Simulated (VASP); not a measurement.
## Local probes of BaTiO3

Aim: the field gradients that the nuclei of BaTiO3 feel, by functional. The cell has space group P4mm. The start is a cell from a database of measured crystal structures.

Program: VASP 6.6.1. Level of theory: LDA, no spin polarisation; plane waves and PAW (Ba_sv_GW, Ti_sv, O), in the first sound run; inputs show where later runs differ. Results are calculated unless marked as measured.

The database entry behind the starting cell differs from later determinations by our own check (c/a about 0.6 % short), so it need not match the best structure at ambient conditions.

## 1. The structure

It takes space group P4mm (No. 99, tetragonal). Conventional cell: a = 4.000 Å, b = 4.000 Å, c = 4.018 Å, α = 90.00°, β = 90.00°, γ = 90.00°. Ba has 12 O at 2.79 to 2.88 Å nearest. Nearest to Ti lie 6 O at 1.89 to 2.13 Å. O has 2 Ti at 2.00 Å and 4 Ba at 2.79 to 2.88 Å nearest. Nearest to O lie 2 Ti at 1.89 to 2.13 Å and 4 Ba at 2.83 Å. Farther neighbours and most contacts between anions are not listed.

## 2. Relaxation

The atoms are relaxed first inside the given cell, which is kept (ISIF = 2), since local probes depend on the positions.

Input file INCAR:

```
SYSTEM = BaTiO3
PREC = Accurate
ENCUT = 520
EDIFF = 1E-06
NELM = 100
ISMEAR = 0
SIGMA = 0.05
LREAL = .FALSE.
ALGO = Normal
GGA = CA
NBANDS = 26
LASPH = .TRUE.
LWAVE = .FALSE.
LCHARG = .FALSE.
KPAR = 2
IBRION = 2
NSW = 60
ISIF = 2
EDIFFG = -0.01
```

Input file POSCAR:

```
BaTiO3
1.0
    3.9998000000      0.0000000000      0.0000000000
    0.0000000000      3.9998000000      0.0000000000
    0.0000000000      0.0000000000      4.0180000000
Ba Ti O
1 1 3
Direct
    0.0000000000      0.0000000000      0.0000000000
    0.5000000000      0.5000000000      0.4900000000
    0.0000000000      0.5000000000      0.5170000000
    0.5000000000      0.0000000000      0.5170000000
    0.5000000000      0.5000000000      0.0190000000
```

Input file KPOINTS:

```
Automatic mesh
0
Gamma
5 5 5
0 0 0
```

Potentials, in the order of the species: Ba_sv_GW, Ti_sv and O (PBE family, release 64).

Command:

```bash
mpirun -np 2 vasp_std
```

The log of the run:

```text
[banner, memory and clock lines left out]
running    2 mpi-ranks, on    1 nodes
 distrk:  each k-point on    1 cores,    2 groups
 distr:  one band on    1 cores,    1 groups

 POSCAR found type information on POSCAR BaTiO
 POSCAR found :  3 types and       5 ions
|                                                                             |
|               ----> ADVICE to this user running VASP <----                  |
|                                                                             |
|     You enforced a specific xc type in the INCAR file but a different       |
|     [... a line on the potential file left out ...]
|     I HOPE YOU KNOW WHAT YOU ARE DOING!                                     |
|                                                                             |

 LDA part: xc-table for (Slater(with rela. corr.)+CA(PZ))
 , standard interpolation
 POSCAR, INCAR and KPOINTS ok, starting setup
 FFT: planning ... GRIDC
 FFT: planning ... GRID_SOFT
 FFT: planning ... GRID
 WAVECAR not read
 entering main loop
       N       E                     dE             d eps       ncg     rms          rms(c)
DAV:   1     0.563154367193E+03    0.56315E+03   -0.19011E+04   936   0.175E+03
DAV:   2     0.564890782812E+02   -0.50667E+03   -0.49729E+03  1032   0.573E+02
DAV:   3    -0.506127179227E+02   -0.10710E+03   -0.10101E+03  1686   0.228E+02
DAV:   4    -0.560961397919E+02   -0.54834E+01   -0.54713E+01  1488   0.581E+01
DAV:   5    -0.564707507239E+02   -0.37461E+00   -0.37442E+00  1600   0.106E+01    0.228E+01
DAV:   6    -0.461319978817E+02    0.10339E+02   -0.65604E+01  1260   0.716E+01    0.919E+00
DAV:   7    -0.460559587131E+02    0.76039E-01   -0.14451E+01  1408   0.341E+01    0.719E+00
DAV:   8    -0.458950228377E+02    0.16094E+00   -0.67345E-01  1314   0.769E+00    0.455E+00
DAV:   9    -0.458268536409E+02    0.68169E-01   -0.52349E-01  1440   0.658E+00    0.150E+00
DAV:  10    -0.458179438123E+02    0.89098E-02   -0.17478E-01  1404   0.382E+00    0.631E-01
DAV:  11    -0.458131378732E+02    0.48059E-02   -0.37644E-02  1258   0.135E+00    0.419E-01
DAV:  12    -0.458119000607E+02    0.12378E-02   -0.10650E-02  1150   0.112E+00    0.932E-02
DAV:  13    -0.458117530597E+02    0.14700E-03   -0.88003E-04  1426   0.339E-01    0.429E-02
DAV:  14    -0.458117860716E+02   -0.33012E-04   -0.14587E-04  1350   0.105E-01    0.466E-02
DAV:  15    -0.458117446811E+02    0.41391E-04   -0.21286E-04  1138   0.161E-01    0.139E-02
DAV:  16    -0.458117433103E+02    0.13707E-05   -0.21539E-05  1428   0.544E-02    0.501E-03
DAV:  17    -0.458117436204E+02   -0.31010E-06   -0.17757E-06   908   0.116E-02
   1 F= -.45811744E+02 E0= -.45811744E+02  d E =-.458117E+02
 curvature:   0.00 expect dE= 0.000E+00 dE for cont linesearch  0.000E+00
 trial: gam= 0.00000 g(F)=  0.847E-02 g(S)=  0.000E+00 ort = 0.000E+00 (trialstep = 0.100E+01)
 search vector abs. value=  0.847E-02
 bond charge predicted
       N       E                     dE             d eps       ncg     rms          rms(c)
DAV:   1    -0.458120579373E+02   -0.31463E-03   -0.22563E+00   962   0.130E+01    0.274E-01
DAV:   2    -0.458181163036E+02   -0.60584E-02   -0.70735E-02  1102   0.226E+00    0.284E-01
DAV:   3    -0.458183059651E+02   -0.18966E-03   -0.74373E-03  1472   0.707E-01    0.147E-01
DAV:   4    -0.458180924628E+02    0.21350E-03   -0.12036E-03  1282   0.295E-01    0.728E-02
DAV:   5    -0.458180835918E+02    0.88710E-05   -0.25307E-04  1292   0.135E-01    0.228E-02
DAV:   6    -0.458180758749E+02    0.77169E-05   -0.58635E-05  1156   0.627E-02    0.125E-02
DAV:   7    -0.458180759921E+02   -0.11723E-06   -0.99033E-06  1338   0.284E-02
   2 F= -.45818076E+02 E0= -.45818076E+02  d E =-.633237E-02
[...]
3 F= -.45819531E+02 E0= -.45819531E+02  d E =-.778745E-02
[...]
4 F= -.45819823E+02 E0= -.45819823E+02  d E =-.291570E-03
[...]
5 F= -.45819888E+02 E0= -.45819888E+02  d E =-.356530E-03
[...]
6 F= -.45819955E+02 E0= -.45819955E+02  d E =-.670729E-04
[...]
7 F= -.45819969E+02 E0= -.45819969E+02  d E =-.816451E-04
 curvature:  -1.37 expect dE=-0.212E-04 dE for cont linesearch -0.453E-07
 trial: gam= 0.24027 g(F)=  0.155E-04 g(S)=  0.000E+00 ort =-0.163E-05 (trialstep = 0.153E+01)
 search vector abs. value=  0.193E-04
 bond charge predicted
       N       E                     dE             d eps       ncg     rms          rms(c)
DAV:   1    -0.458199633990E+02    0.60092E-05   -0.89948E-03   958   0.582E-01    0.145E-02
DAV:   2    -0.458199835637E+02   -0.20165E-04   -0.23716E-04  1492   0.187E-01    0.124E-02
DAV:   3    -0.458199828448E+02    0.71894E-06   -0.48932E-06  1060   0.186E-02
   8 F= -.45819983E+02 E0= -.45819983E+02  d E =-.136027E-04
 trial-energy change:   -0.000014  1 .order   -0.000013   -0.000023   -0.000004
 step:   1.8299(harm=  1.8299)  dis= 0.00116  next Energy=   -45.819983 (dE=-0.138E-04)
 reached required accuracy - stopping structural energy minimisation
```

Run time: 59 s. Hardware: 2 MPI ranks of Intel Xeon Platinum 8375C at 2.90GHz (Ice Lake), shared host; peak memory 0.35 GiB; 1.9 min of CPU time.

Lines that name or quote the potential files are left out of all logs, and their timing lines are given in words.

Parts of OUTCAR (step 2):

```text
ion  position               nearest neighbor table
   1  0.000  0.000  0.000-
   2  0.500  0.500  0.490-   5 1.89   4 2.00   3 2.00   4 2.00   3 2.00   5 2.13
   3  0.000  0.500  0.517-   2 2.00   2 2.00
   4  0.500  0.000  0.517-   2 2.00   2 2.00
   5  0.500  0.500  0.019-   2 1.89   2 2.13

  LATTYP: Found a simple tetragonal cell.
 ALAT       =     3.9998000000
 C/A-ratio  =     1.0045502275

 Subroutine GETGRP returns: Found  8 space group operations
 (whereof  8 operations were pure point group operations)

The static configuration has the point symmetry C_4v.

 Found     18 irreducible k-points:

   k-points           NKPTS =     18   k-points in BZ     NKDIM =     18   number of bands    NBANDS=     26

   dimension x,y,z NGX =    30 NGY =   30 NGZ =   30
   dimension x,y,z NGXF=    60 NGYF=   60 NGZF=   60

   ENCUT  =  520.0 eV  38.22 Ry    6.18 a.u.   7.44  7.44  7.47*2*pi/ulx,y,z

   NELECT =      40.0000    total number of electrons

 k-points in reciprocal lattice and weights: Automatic mesh
   0.00000000  0.00000000  0.00000000       0.008
   0.20000000  0.00000000  0.00000000       0.032
   0.40000000  0.00000000  0.00000000       0.032
   0.20000000  0.20000000  0.00000000       0.032
   0.40000000  0.20000000  0.00000000       0.064
   0.40000000  0.40000000  0.00000000       0.032
   0.00000000  0.00000000  0.20000000       0.016
   0.20000000  0.00000000  0.20000000       0.064
   0.40000000  0.00000000  0.20000000       0.064
[...]
0.40000000  0.20000000  0.40000000       0.128
   0.40000000  0.40000000  0.40000000       0.064

 average (electrostatic) potential at core
       1 -77.7026       2 -74.8875       3 -67.9570       4 -67.9570       5 -68.1871

 E-fermi :   5.3256

 k-point     1 :       0.0000    0.0000    0.0000
  band No.  band energies     occupation
    ...
     16       3.6878      2.00000
     17       3.8989      2.00000
     18       4.7177      2.00000
     19       4.7622      2.00000
     20       4.7622      2.00000
     21       6.8339      0.00000
     22       7.1860      0.00000
     23       7.1860      0.00000
     24       9.1625      0.00000
     25       9.3535      0.00000
    ...

 k-point     2 :       0.2000    0.0000    0.0000
  band No.  band energies     occupation
    ...
     16       3.4358      2.00000
     17       3.6582      2.00000
     18       4.0714      2.00000
     19       4.4397      2.00000
     20       4.5845      2.00000
     21       7.2082      0.00000
     22       7.5406      0.00000
     23       7.6124      0.00000
     24       9.2995      0.00000
     25      10.0748      0.00000
    ...

 k-point     3 :       0.4000    0.0000    0.0000
  band No.  band energies     occupation
    ...
     16       3.2253      2.00000
     17       3.2598      2.00000
     18       3.4672      2.00000
     19       4.0826      2.00000
     20       4.2332      2.00000
     21       7.2696      0.00000
     22       8.4398      0.00000
     23       8.4875      0.00000
     24       9.2865      0.00000
     25      10.8877      0.00000
    ...

  Total       -3.2167569     -3.2167569     -2.0415212      0.0000000     -0.0000000      0.0000000
  in kB      -80.1756229    -80.1756229    -50.8836192      0.0000000     -0.0000000      0.0000000
  external PRESSURE =     -70.4116217 kB  Pullay stress =       0.0000000 kB

  energy-cutoff  :      520.00
  volume of cell :       64.28
      direct lattice vectors                 reciprocal lattice vectors
     3.999800000  0.000000000  0.000000000     0.250012501  0.000000000  0.000000000
     0.000000000  3.999800000  0.000000000     0.000000000  0.250012501  0.000000000
     0.000000000  0.000000000  4.018000000     0.000000000  0.000000000  0.248880040

 POSITION                                       TOTAL-FORCE (eV/Angst)
 -----------------------------------------------------------------------------------
      3.99980      0.00000      4.01205        -0.000000     -0.000000      0.000783
      1.99990      1.99990      1.94973         0.000000      0.000000     -0.003377
      0.00000      1.99990      2.07463         0.000000     -0.000000     -0.001308
      1.99990      0.00000      2.07463         0.000000     -0.000000     -0.001308
      1.99990      1.99990      0.10674         0.000000      0.000000      0.005210
 -----------------------------------------------------------------------------------
    total drift:                                0.000000      0.000000      0.001532

  FREE ENERGIE OF THE ION-ELECTRON SYSTEM (eV)
  ---------------------------------------------------
  free  energy   TOTEN  =       -45.8199828448 eV

  energy  without entropy=      -45.8199828448  energy(sigma->0) =      -45.81998284

 reached required accuracy - stopping structural energy minimisation

[... 3 further parts left out ...]
```

CONTCAR:

```
BaTiO3
   1.00000000000000
     3.9998000000000000    0.0000000000000000    0.0000000000000000
     0.0000000000000000    3.9998000000000000    0.0000000000000000
     0.0000000000000000    0.0000000000000000    4.0179999999999998
  Ba              Ti              O
     1     1     3
Direct
     1.0000000000000000    0.0000000000000000    0.9985186609271900
     0.5000000000000000    0.5000000000000000    0.4852497549015216
     0.0000000000000000    0.5000000000000000    0.5163333183218120
     0.5000000000000000    0.0000000000000000    0.5163333183218120
     0.5000000000000000    0.5000000000000000    0.0265649475276708
```

The PAW data sets were made with PBE, though LDA sets exist; this is a small mismatch. The run keeps the 8 symmetry operations of its start, so it cannot find a distortion of lower symmetry.

The steps of the relaxation:

```tsv
step	energy less that of the first step (eV)	largest force (eV/Å)
1	0.0000	0.3586
2	-0.0063	0.1637
3	-0.0078	0.0611
4	-0.0081	0.0233
5	-0.0081	0.0285
6	-0.0082	0.0176
7	-0.0082	0.0153
8	-0.0082	0.0052
```

The atoms that moved most (Å):

```tsv
atom	dx	dy	dz	length
O5	0.000	0.000	0.030	0.030
Ti2	0.000	0.000	-0.019	0.019
Ba1	0.000	0.000	-0.006	0.006
```

Final coordinates:

```xyz
5
Lattice="3.9998 0.0000 0.0000 0.0000 3.9998 0.0000 0.0000 0.0000 4.0180" Properties=species:S:1:pos:R:3 pbc="T T T"
Ba    0.0000    0.0000   -0.0060
Ti    1.9999    1.9999    1.9497
O     0.0000    1.9999    2.0746
O     1.9999    0.0000    2.0746
O     1.9999    1.9999    0.1067
```

This step gave:

```
free energy (TOTEN) : -45.82 eV
Fermi energy        : 5.326 eV
pressure            : -7.041 GPa
```

At LDA, with these data sets, the largest force is down to 0.0052 eV/Å.

[end of part 1 of 3]

[Lines on the potential files, build, host, timing and source positions are cut from VASP's logs without a mark.]

[Logs are printed without paths, hosts, clocks, repeated set-up lines and the standing remarks that a program may print on its own settings, such as how far it seeks lower states.]

[Hosts, paths, dates, database ids (printed as entryN), source tags and the programs' standing remarks are cut or masked in the printed files.]
